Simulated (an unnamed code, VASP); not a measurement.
# BaZrO3: VASP beside the unnamed code

Wanted: the spread between two codes on one cell, functional and k mesh. The cell is taken from a series of runs on this material, whose earlier steps may have relaxed, scaled, displaced or heated it; both programs get it as it stands.

Program: the unnamed code. Level of theory: plane waves, with VASP 6.6.1 beside it; PBE. Results are calculated unless marked as measured.

## (1) Starting point

Symmetry: Pm-3m, No. 221, cubic system. Conventional cell: a = 4.081 Å, b = 4.081 Å, c = 4.081 Å, α = 90.00°, β = 90.00°, γ = 90.00°. Nearest to O lie 2 Zr at 2.04 Å and 4 Ba at 2.89 Å. Zr has 6 O at 2.04 Å nearest. Ba has 12 O at 2.89 Å nearest. Farther neighbours and most contacts between anions are not listed.

## (2) VASP: zone-centre phonons, PBE

Second derivatives magnify differences that forces hide, and they need a tight electronic threshold.

Lines of VASP's logs that name or quote its potential files are left out.

Input file INCAR:

```
SYSTEM = BaZrO3
PREC = Accurate
ENCUT = 600
EDIFF = 1E-08
NELM = 120
ISMEAR = 0
SIGMA = 0.01
LREAL = .FALSE.
ALGO = Normal
GGA = PE
NBANDS = 26
LASPH = .TRUE.
LORBIT = 11
LWAVE = .FALSE.
LCHARG = .FALSE.
ISIF = 2
IBRION = 8
LEPSILON = .TRUE.
GGA_COMPAT = .FALSE.
EFERMI = MIDGAP
KPAR = 2
```

Input file POSCAR:

```
BaZrO3
1.0
    4.0813221682      0.0000000000      0.0000000000
    0.0000000000      4.0813221682      0.0000000000
    0.0000000000      0.0000000000      4.0813221682
O Zr Ba
3 1 1
Direct
    0.0000000000      0.5000000000      0.5000000000
    0.5000000000      0.0000000000      0.5000000000
    0.5000000000      0.5000000000      0.0000000000
    0.5000000000      0.5000000000      0.5000000000
    0.0000000000      0.0000000000      0.0000000000
```

Input file KPOINTS:

```
Automatic mesh
0
Gamma
8 8 8
0 0 0
```

The projector-augmented-wave data sets are O, Zr_sv and Ba_sv (PBE family, release 64).

On the command line:

```
> mpirun -np 2 vasp_std
```

Numbers of over 12 decimals in the logs are rounded to 6 here.

The program printed:

```text
[banner, memory and clock lines left out]
running    2 mpi-ranks, on    1 nodes
 distrk:  each k-point on    1 cores,    2 groups
 distr:  one band on    1 cores,    1 groups

 POSCAR found type information on POSCAR O ZrBa
 POSCAR found :  3 types and       5 ions
 LDA part: xc-table for (Slater+PW92), standard interpolation
 POSCAR, INCAR and KPOINTS ok, starting setup
 FFT: planning ... GRIDC
 FFT: planning ... GRID_SOFT
 FFT: planning ... GRID
 WAVECAR not read
 entering main loop
       N       E                     dE             d eps       ncg     rms          rms(c)
DAV:   1     0.346484810759E+03    0.34648E+03   -0.24335E+04  1820   0.171E+03
DAV:   2    -0.263730428906E+02   -0.37286E+03   -0.36287E+03  2254   0.397E+02
DAV:   3    -0.481249760025E+02   -0.21752E+02   -0.21695E+02  2986   0.929E+01
DAV:   4    -0.486258280607E+02   -0.50085E+00   -0.50047E+00  2470   0.116E+01
DAV:   5    -0.486366084578E+02   -0.10780E-01   -0.10779E-01  2634   0.123E+00    0.341E+01
DAV:   6    -0.412214950892E+02    0.74151E+01   -0.39282E+01  2192   0.427E+01    0.154E+01
DAV:   7    -0.412476037650E+02   -0.26109E-01   -0.27201E+00  2594   0.959E+00    0.922E+00
DAV:   8    -0.412463647688E+02    0.12390E-02   -0.27484E-01  2232   0.423E+00    0.701E-01
DAV:   9    -0.412406424433E+02    0.57223E-02   -0.63692E-02  2338   0.146E+00    0.444E-01
DAV:  10    -0.412419928393E+02   -0.13504E-02   -0.12937E-02  2400   0.102E+00    0.216E-01
DAV:  11    -0.412417455602E+02    0.24728E-03   -0.14413E-03  2318   0.332E-01    0.361E-02
DAV:  12    -0.412417830684E+02   -0.37508E-04   -0.13567E-04  2216   0.929E-02    0.317E-02
DAV:  13    -0.412417856481E+02   -0.25797E-05   -0.17435E-05  2712   0.221E-02    0.580E-03
DAV:  14    -0.412417857263E+02   -0.78232E-07   -0.43618E-07  2410   0.452E-03    0.662E-03
DAV:  15    -0.412417852943E+02    0.43195E-06   -0.38596E-06  2008   0.154E-02    0.128E-03
DAV:  16    -0.412417852824E+02    0.11929E-07   -0.18116E-07  2368   0.285E-03    0.104E-03
DAV:  17    -0.412417854717E+02   -0.18925E-06   -0.10942E-07  2100   0.224E-03    0.700E-04
DAV:  18    -0.412417854379E+02    0.33768E-07   -0.27792E-08  1616   0.110E-03    0.233E-04
DAV:  19    -0.412417854290E+02    0.88758E-08   -0.12551E-09  1066   0.276E-04
   1 F= -.41241785E+02 E0= -.41241785E+02  d E =0.000000E+00
 Linear response reoptimize wavefunctions to high precision
DAV:   1    -0.412417854209E+02    0.81282E-08   -0.10889E-09  1172   0.256E-04
DAV:   2    -0.412417854209E+02   -0.23192E-10   -0.18542E-10  1054   0.922E-05
 Linear response G [H, r] |phi>, progress :
  Direction:   1
       N       E                     dE             d eps       ncg     rms
RMM:   1    -0.139267648113E+03   -0.13927E+03    0.11282E+03  4017   0.158E+02
RMM:   2    -0.134426752263E+03    0.48409E+01   -0.40660E+01  3386   0.306E+01
RMM:   3    -0.135879782861E+03   -0.14530E+01   -0.81358E+00  3924   0.926E+00
RMM:   4    -0.136250435423E+03   -0.37065E+00   -0.13155E+00  4149   0.338E+00
RMM:   5    -0.136316420598E+03   -0.65985E-01   -0.26002E-01  4242   0.133E+00
RMM:   6    -0.136329901360E+03   -0.13481E-01   -0.47839E-02  4271   0.574E-01
RMM:   7    -0.136332606869E+03   -0.27055E-02   -0.20432E-02  4187   0.289E-01
RMM:   8    -0.136333466628E+03   -0.85976E-03    0.19040E-02  4201   0.162E-01
RMM:   9    -0.136333865061E+03   -0.39843E-03   -0.11632E-02  4156   0.995E-02
RMM:  10    -0.136334052306E+03   -0.18724E-03   -0.11027E-02  4084   0.650E-02
RMM:  11    -0.136334134948E+03   -0.82642E-04   -0.97287E-03  4028   0.436E-02
RMM:  12    -0.136334163332E+03   -0.28384E-04   -0.30593E-03  3944   0.308E-02
RMM:  13    -0.136334193548E+03   -0.30217E-04   -0.31458E-03  3888   0.218E-02
RMM:  14    -0.136334201907E+03   -0.83589E-05   -0.16845E-03  3842   0.165E-02
[...]
RMM:  18    -0.136334206641E+03    0.19485E-05   -0.27919E-04  3590   0.735E-03
RMM:  19    -0.136334204313E+03    0.23282E-05   -0.31878E-04  3546   0.653E-03
RMM:  20    -0.136334204885E+03   -0.57262E-06   -0.22738E-04  3494   0.600E-03
RMM:  21    -0.136334203816E+03    0.10693E-05   -0.14740E-04  3433   0.562E-03
RMM:  22    -0.136334204581E+03   -0.76479E-06   -0.17633E-04  3404   0.536E-03
RMM:  23    -0.136334202925E+03    0.16562E-05   -0.16487E-04  3379   0.519E-03
RMM:  24    -0.136334204339E+03   -0.14142E-05    0.81775E-05  3339   0.508E-03
RMM:  25    -0.136334203148E+03    0.11903E-05   -0.42614E-05  3313   0.501E-03
 Linear response G [H, r] |phi>, progress :
  Direction:   2
       N       E                     dE             d eps       ncg     rms
RMM:   1    -0.155296371929E+03   -0.15530E+03    0.10051E+03  4052   0.159E+02
RMM:   2    -0.152756340321E+03    0.25400E+01   -0.56107E+01  3361   0.323E+01
[...]
RMM:  10    -0.783515699829E+00   -0.72981E-05   -0.40628E-05  9073   0.799E-03    0.103E-03
RMM:  11    -0.783529284560E+00   -0.13585E-04   -0.25132E-05  9124   0.473E-03    0.729E-04
RMM:  12    -0.783550762091E+00   -0.21478E-04   -0.16767E-05  8632   0.356E-03    0.837E-04
RMM:  13    -0.783540110814E+00    0.10651E-04   -0.12737E-05  8756   0.238E-03    0.169E-04
RMM:  14    -0.783542735051E+00   -0.26242E-05   -0.90575E-06  8685   0.154E-03    0.123E-04
RMM:  15    -0.783542959141E+00   -0.22409E-06   -0.64363E-06  7723   0.107E-03    0.135E-04
[...]
RMM:  12    -0.380891214447E+00   -0.17703E-06   -0.93590E-06  9015   0.730E-04    0.885E-05
RMM:  13    -0.380891180521E+00    0.33926E-07   -0.43334E-06  9136   0.509E-04    0.113E-04
RMM:  14    -0.380890990888E+00    0.18963E-06   -0.42668E-06  8766   0.384E-04    0.145E-04
RMM:  15    -0.380890918720E+00    0.72168E-07   -0.19820E-06  9135   0.290E-04    0.160E-04
RMM:  16    -0.380890701368E+00    0.21735E-06   -0.22871E-06  8205   0.264E-04    0.173E-04
RMM:  17    -0.380890955948E+00   -0.25458E-06   -0.13147E-06  7972   0.220E-04    0.158E-04
 first order change of Fermi-energy   0.32595E-03
 force on displaced ion       1 direction 1 : -19.821   0.000   0.000
 Born effective charge ion    1 direction 1 :  -4.809   0.000   0.000
 Linear response progress:
  Degree of freedom:   2/  4
       N       E                     dE             d eps       ncg     rms          rms(c)
RMM:   1    -0.377427980562E+00   -0.37743E+00    0.21313E-01 12842   0.262E+00
RMM:   2    -0.368156888120E+00    0.92711E-02   -0.10794E-02 11246   0.394E-01    0.130E-01
RMM:   3    -0.369643845731E+00   -0.14870E-02   -0.19178E-03 11169   0.159E-01    0.661E-02
RMM:   4    -0.371457230534E+00   -0.18134E-02   -0.80859E-04 11263   0.123E-01    0.186E-02
RMM:   5    -0.371554613603E+00   -0.97383E-04   -0.13808E-04 13204   0.375E-02    0.535E-03
RMM:   6    -0.371586401497E+00   -0.31788E-04   -0.19211E-05 14273   0.133E-02    0.173E-03
RMM:   7    -0.371577953357E+00    0.84481E-05    0.44950E-07 14292   0.583E-03    0.619E-04
RMM:   8    -0.371579585484E+00   -0.16321E-05    0.10889E-05 14850   0.301E-03    0.243E-04
RMM:   9    -0.371578382571E+00    0.12029E-05    0.33729E-06 15259   0.165E-03    0.976E-05
RMM:  10    -0.371579271026E+00   -0.88846E-06    0.68592E-06 15218   0.106E-03    0.470E-05
RMM:  11    -0.371579999436E+00   -0.72841E-06    0.14562E-06 14977   0.712E-04    0.240E-05
RMM:  12    -0.371579945715E+00    0.53721E-07    0.34885E-06 15172   0.508E-04    0.185E-05
RMM:  13    -0.371580134679E+00   -0.18896E-06    0.64242E-07 15461   0.360E-04    0.180E-05
RMM:  14    -0.371580578743E+00   -0.44406E-06    0.18371E-06 14598   0.289E-04    0.208E-05
 first order change of Fermi-energy   0.11723E-03
 force on displaced ion       1 direction 2 :   0.000  -2.265   0.000
 Born effective charge ion    1 direction 2 :   0.000  -2.052   0.000
 Linear response progress:
  Degree of freedom:   3/  4
       N       E                     dE             d eps       ncg     rms          rms(c)
RMM:   1    -0.760881085212E+00   -0.76088E+00    0.23592E+00  5391   0.969E+00
RMM:   2    -0.715366758493E+00    0.45514E-01   -0.16980E-01  6268   0.183E+00    0.250E-01
RMM:   3    -0.718724527173E+00   -0.33578E-02   -0.35768E-02  7291   0.552E-01    0.997E-02
RMM:   4    -0.720866651020E+00   -0.21421E-02   -0.85079E-03  8160   0.225E-01    0.435E-02
RMM:   5    -0.720974541328E+00   -0.10789E-03   -0.68438E-04  8481   0.780E-02    0.212E-02
RMM:   6    -0.720837124188E+00    0.13742E-03   -0.11914E-04  8259   0.375E-02    0.186E-03
RMM:   7    -0.720838650016E+00   -0.15258E-05   -0.34812E-05  8695   0.165E-02    0.145E-03
RMM:   8    -0.720842377036E+00   -0.37270E-05   -0.61057E-06  9068   0.819E-03    0.896E-04
RMM:   9    -0.720847678014E+00   -0.53010E-05   -0.65963E-06  9051   0.471E-03    0.307E-04
RMM:  10    -0.720851640520E+00   -0.39625E-05   -0.77796E-06  8927   0.313E-03    0.613E-05
RMM:  11    -0.720852674591E+00   -0.10341E-05   -0.31316E-06  9346   0.213E-03    0.909E-05
RMM:  12    -0.720852759548E+00   -0.84957E-07   -0.21162E-06  9551   0.158E-03    0.115E-04
RMM:  13    -0.720853423322E+00   -0.66377E-06   -0.10822E-06  8914   0.128E-03    0.119E-04
RMM:  14    -0.720853808327E+00   -0.38500E-06   -0.56723E-07  9167   0.103E-03    0.128E-04
RMM:  15    -0.720853803429E+00    0.48980E-08   -0.33851E-07  9420   0.851E-04    0.145E-04
RMM:  16    -0.720853823819E+00   -0.20390E-07   -0.11775E-07  9408   0.725E-04    0.163E-04
RMM:  17    -0.720853942769E+00   -0.11895E-06   -0.42920E-08  9095   0.633E-04    0.177E-04
RMM:  18    -0.720853955458E+00   -0.12689E-07    0.13823E-07  9148   0.552E-04    0.192E-04
RMM:  19    -0.720853979932E+00   -0.24475E-07    0.18877E-07  9180   0.489E-04    0.203E-04
RMM:  20    -0.720854002178E+00   -0.22246E-07    0.15846E-07  8968   0.439E-04    0.213E-04
RMM:  21    -0.720854003691E+00   -0.15127E-08    0.16730E-07  8966   0.396E-04    0.222E-04
 first order change of Fermi-energy   0.41680E-04
 force on displaced ion       4 direction 1 : -13.349  -0.000   0.000
 Born effective charge ion    4 direction 1 :   6.134   0.000   0.000
 Linear response progress:
  Degree of freedom:   4/  4
       N       E                     dE             d eps       ncg     rms          rms(c)
RMM:   1    -0.197398306346E+00   -0.19740E+00    0.11890E-01  8196   0.172E+00
RMM:   2    -0.202008296389E+00   -0.46100E-02   -0.28065E-02  6825   0.409E-01    0.878E-02
RMM:   3    -0.202433156642E+00   -0.42486E-03   -0.18889E-03  7505   0.136E-01    0.597E-02
RMM:   4    -0.202880776535E+00   -0.44762E-03   -0.28550E-04  7366   0.833E-02    0.136E-02
RMM:   5    -0.203008708070E+00   -0.12793E-03   -0.64043E-05  8306   0.268E-02    0.731E-03
RMM:   6    -0.203107324323E+00   -0.98616E-04   -0.10038E-05  8471   0.127E-02    0.169E-03
RMM:   7    -0.203116437374E+00   -0.91131E-05   -0.21675E-06  8521   0.522E-03    0.977E-04
RMM:   8    -0.203128240263E+00   -0.11803E-04   -0.37313E-07  8602   0.278E-03    0.155E-04
RMM:   9    -0.203128124977E+00    0.11529E-06   -0.32716E-07  8909   0.141E-03    0.158E-04
RMM:  10    -0.203128052385E+00    0.72592E-07   -0.41379E-07  8766   0.856E-04    0.477E-05
RMM:  11    -0.203128411113E+00   -0.35873E-06   -0.12074E-07  9231   0.528E-04    0.394E-05
RMM:  12    -0.203128753029E+00   -0.34192E-06   -0.17222E-07  8981   0.368E-04    0.132E-05
RMM:  13    -0.203128843548E+00   -0.90520E-07   -0.91613E-08  9350   0.267E-04    0.507E-06
RMM:  14    -0.203128828139E+00    0.15409E-07   -0.65196E-08  9123   0.201E-04    0.632E-06
RMM:  15    -0.203128880530E+00   -0.52391E-07   -0.71243E-08  9166   0.164E-04    0.158E-06
RMM:  16    -0.203128889741E+00   -0.92104E-08   -0.31204E-08  8892   0.136E-04    0.346E-06
 first order change of Fermi-energy  -0.22463E-03
 force on displaced ion       5 direction 1 :  -5.761   0.000   0.000
 Born effective charge ion    5 direction 1 :   2.778   0.000   0.000
 Born effective charges drift removed
 Linear response finished
```

(Part 1 of 3 ends here.)

[Lines on the potential files, build, host, timing and source positions are cut from VASP's logs without a mark.]

[Logs are printed without paths, hosts, clocks, repeated set-up lines and the standing remarks that a program may print on its own settings, such as how far it seeks lower states.]

[Hosts, paths, dates, database ids (printed as entryN), source tags and the programs' standing remarks are cut or masked in the printed files.]

[VASP runs that did not converge can be left out without a line of their own.]
